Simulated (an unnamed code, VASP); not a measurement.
**BePd in VASP and in the unnamed code**

```
Be Pd
1.0
     2.79861    0.00000    0.00000
     0.00000    2.79861    0.00000
     0.00000    0.00000    2.79861
Be Pd
1 1
Direct
  0.00000 0.00000 0.00000
  0.50000 0.50000 0.50000
```

Alike in both runs: functional PBEsol; k mesh 14 × 14 × 14; occupations fermi-dirac, width 0.15 eV; no spin polarisation.

The unnamed code relaxed the structure, and its values are those at the end. VASP's run is a single point on that final structure, the one shown.

|  | VASP | unnamed code |
| --- | --- | --- |
| version | VASP 6.6.1 | unnamed code |
| potentials or method | VASP PAW PBE potentials, release 64 (Be, Pd), cutoff 520 eV | scalar-relativistic, plane waves, PAW |
| valence electrons in the cell | 12 | 20 |

```csv
,VASP,unnamed code,unnamed code less VASP
gap on the k mesh at the Fermi level (eV),none,none,-
pressure (GPa),0.1,0.0,-0.10
```

VASP's potentials were made for PBE, not for PBEsol. A gap of «none» marks a metal or a gap that the smearing closes. With one functional, cell and mesh, what is left measures potentials, basis and numerics. VASP's potentials hold 12 valence electrons a cell and the unnamed code's 20, so a difference there can come from the potentials and not from the codes.

Cost of the runs:

- unnamed code: 10 s of wall time on 1 thread (processor not recorded), started by `dft run input.yaml --threads 1 --pin off --max-ram 2560MiB --backend cpu --events-out ev --progress --plain --runs-dir out`.

Each run was timed once on a shared host, so it is rough. The unnamed code's time covers its whole relaxation, of 4 steps. The unnamed code was a development build. These times show the scale of the cost.
